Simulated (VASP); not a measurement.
# TaSnO3 (Pm-3m) in VASP: single point with r2SCAN

Aim: the single point of TaSnO3 with r2SCAN.

All numbers are computed with VASP 6.6.1; they aren't measurements. Logs are shortened: lines on timing, memory, paths and dates and some standing lists are left out, and cuts for length are marked.

## (1) The structure

Symmetry: Pm-3m, No. 221, cubic system. The conventional cell has a = 3.880 Å, b = 3.880 Å, c = 3.880 Å, α = 90.00°, β = 90.00°, γ = 90.00°. Ta (site symmetry m-3m) has 6 O at 1.94 Å as nearest neighbours. Around Sn (site symmetry m-3m) lie 12 O at 2.74 Å. O (site symmetry 4/mmm) has 2 Ta at 1.94 Å as nearest neighbours.

## (2) Single point, r2SCAN

Contents of POSCAR:

```
TaSnO3
1.0
    3.8800000000      0.0000000000      0.0000000000
    0.0000000000      3.8800000000      0.0000000000
    0.0000000000      0.0000000000      3.8800000000
Ta Sn O
1 1 3
Direct
    0.5000000000      0.5000000000      0.5000000000
    0.0000000000      0.0000000000      0.0000000000
    0.0000000000      0.5000000000      0.5000000000
    0.5000000000      0.0000000000      0.5000000000
    0.5000000000      0.5000000000      0.0000000000
```

Contents of INCAR.step1:

```
ALGO     = Normal         # electronic algorithm
EDIFF    = 1E-4           # SCF threshold, eV
ENCUT    = 520            # plane-wave cutoff, eV
GGA      = PE             # functional
ISMEAR   = 0              # smearing method
LASPH    = True           # aspherical terms in the spheres
LCHARG   = False          # write CHGCAR
LREAL    = False          # projectors in reciprocal space
LWAVE    = True           # write WAVECAR
NBANDS   = 30             # bands
NELM     = 80             # most SCF steps
PREC     = Accurate       # precision mode
SIGMA    = 0.1            # smearing width, eV
```

Contents of INCAR.step2:

```
ALGO     = Normal         # electronic algorithm
EDIFF    = 1E-6           # SCF threshold, eV
ENCUT    = 520            # plane-wave cutoff, eV
ISIF     = 2              # what is computed and relaxed
ISMEAR   = 0              # smearing method
ISTART   = 1            
LASPH    = True           # aspherical terms in the spheres
LCHARG   = False          # write CHGCAR
LMIXTAU  = True         
LREAL    = False          # projectors in reciprocal space
LWAVE    = False          # write WAVECAR
METAGGA  = R2SCAN         # meta-GGA
NBANDS   = 30             # bands
NELM     = 80             # most SCF steps
PREC     = Accurate       # precision mode
SIGMA    = 0.1            # smearing width, eV
```

Contents of KPOINTS:

```
k-points
0
Gamma
  6 6 6
```

Potentials or basis: VASP PAW PBE potentials, release 64 (Ta_pv, Sn_d, O).

Launch:

```console
$ cat potpaw_PBE.64/Ta_pv/POTCAR potpaw_PBE.64/Sn_d/POTCAR potpaw_PBE.64/O/POTCAR > POTCAR
$ cp INCAR.step1 INCAR
$ mpirun -np 1 vasp_std > vasp.out
$ cp INCAR.step2 INCAR
$ mpirun -np 1 vasp_std > vasp.out
```

OUTCAR:

```text
EDIFF = 1E-6
   ENCUT = 520
   ISIF = 2
   ISMEAR = 0
   ISTART = 1
   LASPH = True
   LREAL = False
   METAGGA = R2SCAN
   NELM = 80
   PREC = Accurate

 ion  position               nearest neighbor table
   1  0.500  0.500  0.500-   3 1.94   4 1.94   5 1.94   5 1.94   4 1.94   3 1.94   2 3.36   2 3.36
                             2 3.36   2 3.36   2 3.36   2 3.36   2 3.36   2 3.36
   2  0.000  0.000  0.000-   3 2.74   4 2.74   5 2.74   3 2.74   4 2.74   3 2.74   5 2.74   3 2.74
                             4 2.74   5 2.74   4 2.74   5 2.74   1 3.36   1 3.36   1 3.36   1 3.36
   3  0.000  0.500  0.500-   1 1.94   1 1.94   2 2.74   2 2.74   2 2.74   2 2.74
   4  0.500  0.000  0.500-   1 1.94   1 1.94   2 2.74   2 2.74   2 2.74   2 2.74
   5  0.500  0.500  0.000-   1 1.94   1 1.94   2 2.74   2 2.74   2 2.74   2 2.74

  LATTYP: Found a simple cubic cell.
 ALAT       =     3.8800000000

  Lattice vectors:

 A1 = (   3.8800000000,   0.0000000000,   0.0000000000)
 A2 = (   0.0000000000,   3.8800000000,   0.0000000000)
 A3 = (   0.0000000000,   0.0000000000,   3.8800000000)

Analysis of symmetry for initial positions (statically):
=====================================================================
 Subroutine PRICEL returns:
 Original cell was already a primitive cell.

 Routine SETGRP: Setting up the symmetry group for a
 simple cubic supercell.

 Subroutine GETGRP returns: Found 48 space group operations
 (whereof 48 operations were pure point group operations)
 out of a pool of 48 trial point group operations.

The static configuration has the point symmetry O_h .

Analysis of symmetry for dynamics (positions and initial velocities):
=====================================================================
 Subroutine PRICEL returns:
 Original cell was already a primitive cell.

 Routine SETGRP: Setting up the symmetry group for a
 simple cubic supercell.

 Subroutine GETGRP returns: Found 48 space group operations
 (whereof 48 operations were pure point group operations)
 out of a pool of 48 trial point group operations.

The dynamic configuration has the point symmetry O_h .

 Subroutine INISYM returns: Found 48 space group operations
 (whereof 48 operations are pure point group operations),
 and found     1 'primitive' translations

----------------------------------------------------------------------------------------

                                     Primitive cell

  volume of cell :      58.4111

  direct lattice vectors                    reciprocal lattice vectors
     3.880000000  0.000000000  0.000000000     0.257731959  0.000000000  0.000000000
     0.000000000  3.880000000  0.000000000     0.000000000  0.257731959  0.000000000
     0.000000000  0.000000000  3.880000000     0.000000000  0.000000000  0.257731959

  length of vectors
     3.880000000  3.880000000  3.880000000     0.257731959  0.257731959  0.257731959

  position of ions in fractional coordinates (direct lattice)
     0.500000000  0.500000000  0.500000000
     0.000000000  0.000000000  0.000000000
     0.000000000  0.500000000  0.500000000
     0.500000000  0.000000000  0.500000000
     0.500000000  0.500000000  0.000000000

  ion indices of the primitive-cell ions
   primitive index   ion index
                 1           1
                 2           2
                 3           3
                 4           4
                 5           5

----------------------------------------------------------------------------------------

 KPOINTS: k-points

Automatic generation of k-mesh.
 Grid dimensions read from file:
 generate k-points for:    6    6    6

 Generating k-lattice:

  Cartesian coordinates                     Fractional coordinates (reciprocal lattice)
     0.042955326  0.000000000  0.000000000     0.166666667  0.000000000  0.000000000
     0.000000000  0.042955326  0.000000000     0.000000000  0.166666667  0.000000000
     0.000000000  0.000000000  0.042955326     0.000000000  0.000000000  0.166666667

  Length of vectors
     0.042955326  0.042955326  0.042955326

  Shift w.r.t. Gamma in fractional coordinates (k-lattice)
     0.000000000  0.000000000  0.000000000

 Subroutine IBZKPT returns following result:
 ===========================================

 Found     20 irreducible k-points:

 Following reciprocal coordinates:
            Coordinates               Weight
  0.000000  0.000000  0.000000      1.000000
  0.166667  0.000000  0.000000      6.000000
  0.333333  0.000000  0.000000      6.000000
  0.500000  0.000000  0.000000      3.000000
  0.166667  0.166667  0.000000     12.000000
  0.333333  0.166667  0.000000     24.000000
[... 12 lines left out ...]
  0.500000  0.500000  0.333333      6.000000
  0.500000  0.500000  0.500000      1.000000
   k-points           NKPTS =     20   k-points in BZ     NKDIM =     20   number of bands    NBANDS=     30
   number of dos      NEDOS =    301   number of ions     NIONS =      5
   total plane-waves  NPLWV =  27000
   dimension x,y,z NGX =    30 NGY =   30 NGZ =   30
   dimension x,y,z NGXF=    60 NGYF=   60 NGZF=   60
   ions per type =               1   1   3
   NGX,Y,Z   is equivalent  to a cutoff of  12.85, 12.85, 12.85 a.u.
   NGXF,Y,Z  is equivalent  to a cutoff of  25.71, 25.71, 25.71 a.u.
 SYSTEM =  unknown system
   PREC   = accura    normal or accurate (medium, high low for compatibility)
   ISTART =      1    job   : 0-new  1-cont  2-samecut
   ICHARG =      0    charge: 1-file 2-atom 10-const
   ISPIN  =      1    spin polarized calculation?
   LNONCOLLINEAR =      F non collinear calculations
   LSORBIT =      F    spin-orbit coupling
   LASPH  =      T    aspherical Exc in radial PAW
   ENCUT  =  520.0 eV  38.22 Ry    6.18 a.u.   7.21  7.21  7.21*2*pi/ulx,y,z
   NELM   =     80;   NELMIN=  2; NELMDL=  0     # of ELM steps
   EDIFF  = 0.1E-05   stopping-criterion for ELM
   LREAL  =      F    real-space projection
   EDIFFG = 0.1E-04   stopping-criterion for IOM
   NSW    =      0    number of steps for IOM
   IBRION =     -1    ionic relax: 0-MD 1-quasi-New 2-CG
   NFREE  =      0    steps in history (QN), initial steepest desc. (CG)
   ISIF   =      2    stress and relaxation
   ISYM   =      2    0-nonsym 1-usesym 2-fastsym
   POTIM  = 0.5000    time-step for ionic-motion
   TEBEG  =    0.0;   TEEND  =   0.0 temperature during run
   PSTRESS=    0.0 pullay stress
   NELECT =      43.0000    total number of electrons
   NUPDOWN=      -1.0000    fix difference up-down
   EMIN   =  10.00;   EMAX   =-10.00  energy-range for DOS
   EFERMI =   0.00;   METHOD = LEGACY
   ISMEAR =     0;   SIGMA  =   0.10  broadening in eV -4-tet -1-fermi 0-gaus
   EFERMI_NEDOS =   21; number of points for ismear=-14 and -15
   IALGO  =     38    algorithm
   IMIX   =      4    mixing-type and parameters
     AMIX     =   0.40;   BMIX     =  1.00
     AMIX_MAG =   1.60;   BMIX_MAG =  1.00
  volume/ion in A,a.u.               =      11.68        78.84
  Fermi-wavevector in a.u.,A,eV,Ry     =   1.478198  2.793389 29.729670  2.185069
  Thomas-Fermi vector in A             =   2.592509
   LORBIT       =      0    0 simple, 1 ext, 2 COOP (PROOUT), +10 PAW based schemes
   METAGGA = R2SCAN    functional components
   LHFCALC =     F    Hartree Fock is set to
   AEXX    =    0.0000 exact exchange contribution
   IVDW    =     0    specifies the selected vdW correction
   LEPSILON=     F    determine dielectric tensor
   LRPA    =     F    only Hartree local field effects (RPA)
 non-spin polarized calculation
 Gauss-broadening in eV      SIGMA  =   0.10
  energy-cutoff  :      520.00
  volume of cell :       58.41
 maximum number of plane-waves:      1596
 NGX is ok and might be reduce to    30
   NGX = 15   NGY = 15   NGZ = 15

 number of electron      43.0000005 magnetization

 Free energy of the ion-electron system (eV)
  ---------------------------------------------------
  ext. energy  EPLUGINS =         0.00000000
  ---------------------------------------------------
  free energy    TOTEN  =      -100.77304687 eV

  energy without entropy =     -100.75064616  energy(sigma->0) =     -100.76184651

 E-fermi :   9.6710     XC(G=0): -12.8032

 val. band max:        9.6638261699   @ k =   0.3333   0.1667   0.0000
 cond. band min:       9.6924234380   @ k =   0.5000   0.1667   0.0000
 fundamental gap:      0.0285972681
 Fermi energy:         9.6709903293

 k-point     1 :       0.0000    0.0000    0.0000
  band No.  band energies     occupation
      1     -28.2730      2.00000
      2     -28.2730      2.00000
      3     -28.2730      2.00000
      4     -14.6412      2.00000
      5     -14.6412      2.00000
      6     -14.5407      2.00000
[... 22 lines left out ...]
     29      14.3450      0.00000
     30      15.7793      0.00000

 k-point     2 :       0.1667    0.0000    0.0000
  band No.  band energies     occupation
      1     -28.3197      2.00000
      2     -28.2714      2.00000
      3     -28.2714      2.00000
      4     -14.6250      2.00000
      5     -14.6197      2.00000
      6     -14.5445      2.00000
[... 22 lines left out ...]
     29      15.4666      0.00000
     30      16.2279      0.00000

 k-point     3 :       0.3333    0.0000    0.0000
  band No.  band energies     occupation
      1     -28.4108      2.00000
      2     -28.2683      2.00000
      3     -28.2683      2.00000
      4     -14.5918      2.00000
      5     -14.5793      2.00000
      6     -14.5521      2.00000
[... 22 lines left out ...]
     29      16.8739      0.00000
     30      17.2881      0.00000

 k-point     4 :       0.5000    0.0000    0.0000
  band No.  band energies     occupation
      1     -28.4553      2.00000
      2     -28.2667      2.00000
      3     -28.2667      2.00000
      4     -14.5746      2.00000
      5     -14.5599      2.00000
      6     -14.5559      2.00000
[... 484 lines left out ...]
     29      18.6794      0.00000
     30      19.3445      0.00000

 k-point    19 :       0.5000    0.5000    0.3333
  band No.  band energies     occupation
      1     -28.4420      2.00000
      2     -28.4420      2.00000
      3     -28.3962      2.00000
      4     -14.6405      2.00000
      5     -14.6079      2.00000
      6     -14.6079      2.00000
[... 22 lines left out ...]
     29      18.8263      0.00000
     30      18.8263      0.00000

 k-point    20 :       0.5000    0.5000    0.5000
  band No.  band energies     occupation
      1     -28.4402      2.00000
      2     -28.4402      2.00000
      3     -28.4402      2.00000
      4     -14.6240      2.00000
      5     -14.6240      2.00000
      6     -14.6240      2.00000
[... 22 lines left out ...]
     29      17.5527      0.00000
     30      17.5527      0.00000

------------------------ aborting loop because EDIFF is reached ----------------------------------------

  FORCE on cell =-STRESS in cart. coord.  units (eV):
  Direction    XX          YY          ZZ          XY          YZ          ZX
  --------------------------------------------------------------------------------------
  -------------------------------------------------------------------------------------
  Total       12.4222222     12.4222222     12.4222222     -0.0000000     -0.0000000     -0.0000000
  in kB      340.7333932    340.7333932    340.7333932     -0.0000000     -0.0000000     -0.0000000
  external PRESSURE =     340.7333932 kB  Pullay stress =       0.0000000 kB

 VOLUME and BASIS-vectors are now :
 -----------------------------------------------------------------------------
  energy-cutoff  :      520.00
  volume of cell :       58.41
      direct lattice vectors                 reciprocal lattice vectors
     3.880000000  0.000000000  0.000000000     0.257731959  0.000000000  0.000000000
     0.000000000  3.880000000  0.000000000     0.000000000  0.257731959  0.000000000
     0.000000000  0.000000000  3.880000000     0.000000000  0.000000000  0.257731959

 POSITION                                       TOTAL-FORCE (eV/Angst)
 -----------------------------------------------------------------------------------
      1.94000      1.94000      1.94000         0.000000      0.000000      0.000000
      0.00000      0.00000      0.00000         0.000000      0.000000      0.000000
      0.00000      1.94000      1.94000         0.000000      0.000000      0.000000
      1.94000      0.00000      1.94000         0.000000      0.000000      0.000000
      1.94000      1.94000      0.00000         0.000000      0.000000      0.000000
 -----------------------------------------------------------------------------------
    total drift:                                0.000000      0.000000     -0.000000

  FREE ENERGIE OF THE ION-ELECTRON SYSTEM (eV)
  ---------------------------------------------------
  free  energy   TOTEN  =      -100.7730468662 eV

  energy  without entropy=     -100.7506461585  energy(sigma->0) =     -100.76184651
```

Run time: 1.8 min. Hardware: 1 thread of AMD EPYC 7R43 (Zen 3), shared host; peak memory 0.15 GiB.

What came out:

| Property | Result |
| --- | --- |
| Free energy | -100.7730 eV |
| Pressure | 34.1 GPa |
| Band gap on the k mesh | none (metal or under the smearing width) |

Caveat: the pressure on the cell as given is tens of GPa; the PAW data sets were made with another functional, which shifts forces and pressure a little; an odd number of electrons without spin polarisation forces a metal; a magnetic or distorted state may lie lower. Spin-orbit coupling is left out, which matters for the levels of Ta.
